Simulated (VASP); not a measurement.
Write the native input for VASP 6.6.1 that does the following.

| Item | Value |
| --- | --- |
| Task | single point |
| Functional | PBE |
| Potentials or basis | VASP PAW PBE potentials, release 64 (Cu, H, Cl, O) |
| Cutoff | 520 eV |
| k mesh | 2 × 2 × 2 |
| Occupations | fermi-dirac, width 0.05 eV |
| Spin | no spin polarisation |
| Dipole correction | no |
| Further INCAR settings | LREAL = Auto; ALGO = Fast; EDIFF = 1e-06; NBANDS = 58 |

The structure of Cu3H6Cl2O6 (a cell with a defect) lies in POSCAR:

```
Cu3H6Cl2O6
1.0
    3.4476350000      1.9904930000      4.7271370000
   -3.4476350000      1.9904930000      4.7271370000
    0.0000000000     -3.9809860000      4.7271370000
Cu H Cl O
3 6 2 6
Direct
    0.4839249463      0.4950050055      0.5035318427
    0.4867470107      0.4859348598      0.0044000292
    0.0053543264      0.5558476356      0.4975572828
    0.1398210717      0.2882126503      0.8474528992
    0.7507852252      0.3003025030      0.1857285520
    0.3005780037      0.8340451486      0.0957198650
    0.8360982754      0.6278395706      0.2110929390
    0.1667208848      0.6908192885      0.8552724657
    0.8118982389      0.1836414774      0.7978713907
    0.1883323994      0.1599651274      0.1968315862
    0.8783802049      0.8110876986      0.7588004669
    0.2163533535      0.7014395068      0.1687421819
    0.2260377691      0.3446408115      0.6860440403
    0.5992117669      0.3453855933      0.2713183199
    0.8131888360      0.3282477097      0.8230929358
    0.7541579434      0.5957304996      0.3628607326
    0.3380752347      0.6072452600      0.7649747644
```

These files were run (other wordings do the same):

INCAR

```
SYSTEM = Cu3H6Cl2O6
PREC     = Accurate       ! precision mode
ENCUT    = 520            ! plane-wave cutoff, eV
EDIFF    = 1E-6           ! SCF threshold, eV
ISMEAR   = -1             ! smearing method
SIGMA    = 0.05           ! smearing width, eV
LREAL    = Auto         
LASPH    = .True.         ! aspherical terms in the spheres
NELM     = 100            ! most SCF steps
ALGO     = Fast           ! electronic algorithm
ISIF     = 2              ! what is computed and relaxed
LWAVE    = .False.        ! write WAVECAR
LCHARG   = .False.        ! write CHGCAR
GGA      = PE             ! functional
NBANDS   = 58             ! bands
```

KPOINTS

```
regular mesh
0
Gamma
  2 2 2
  0 0 0
```

Potentials or basis: VASP PAW PBE potentials, release 64 (Cu, H, Cl, O).

Launch:

```console
$ cat potpaw_PBE.64/Cu/POTCAR potpaw_PBE.64/H/POTCAR potpaw_PBE.64/Cl/POTCAR potpaw_PBE.64/O/POTCAR > POTCAR
$ mpirun -np 1 vasp_std > vasp.out
```

Results of the run:

```json
{
  "Pressure": "10.1 GPa",
  "Largest force": "8.121 eV/Å",
  "Band gap on the k mesh": "none (metal or under the smearing width)"
}
```

Caveat: the k mesh is coarse (spacing up to 0.57 Å⁻¹), so the values aren't converged; an odd number of electrons without spin polarisation forces a metal; a magnetic or distorted state may lie lower; the run has no spin polarisation; semilocal functionals often make such compounds metallic where correlation or magnetic order opens a gap, which also shifts bond lengths.

Wall time 2.5 min on 1 thread of AMD EPYC 9R45 (Zen 5), on a shared host, peak memory 0.32 GiB.
